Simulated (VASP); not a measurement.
BaSO4, 6 atoms in the cell. The structure is cubic, space group F-43m (No. 216). Conventional cell: a = 7.398 Å, b = 7.398 Å, c = 7.398 Å, α = 90.00°, β = 90.00°, γ = 90.00°. Around Ba (site symmetry -43m) lie 12 O at 3.09 Å. Around S (site symmetry -43m) lie 4 O at 1.49 Å. O (site symmetry 3m) is surrounded by 1 S at 1.49 Å. The cell comes from a database or a generator and needn't be the stable form of this composition.

| Item | Value |
| --- | --- |
| Program | VASP 6.6.1 |
| Task | evGW0 quasiparticle levels |
| Functional | PBE |
| Potentials or basis | VASP PAW PBE potentials, release 64 (Ba_sv_GW, S_GW, O_GW) |
| Cutoff | 450 eV |
| k mesh | 4 × 4 × 4 |
| Occupations | gaussian, width 0.01 eV |
| Spin | no spin polarisation |
| GW scheme | evGW0 |
| GW iterations | 4 |
| Cutoff of the response function | 70 |
| Frequency points | 50 |
| Empty bands | 134 |
| Further INCAR settings | ALGO = EVGW0; EDIFF = 1e-08; NBANDS = 154 |

Potentials or basis: VASP PAW PBE potentials, release 64 (Ba_sv_GW, S_GW, O_GW).

Run with:

```bash
$ cat potpaw_PBE.64/Ba_sv_GW/POTCAR potpaw_PBE.64/S_GW/POTCAR potpaw_PBE.64/O_GW/POTCAR > POTCAR
$ cp INCAR.step1 INCAR
$ mpirun -np 1 vasp_std > vasp.out
$ cp INCAR.step2 INCAR
$ mpirun -np 1 vasp_std > vasp.out
$ cp INCAR.step3 INCAR
$ mpirun -np 1 vasp_std > vasp.out
```

Hardware: 1 thread of AMD EPYC 7R13 Processor (Zen 3), on a shared host.

Task: Estimate the wall time of this run.

Result: Wall time 35 min on 1 thread of AMD EPYC 7R13 Processor (Zen 3) (shared host), peak memory 1.1 GiB. 
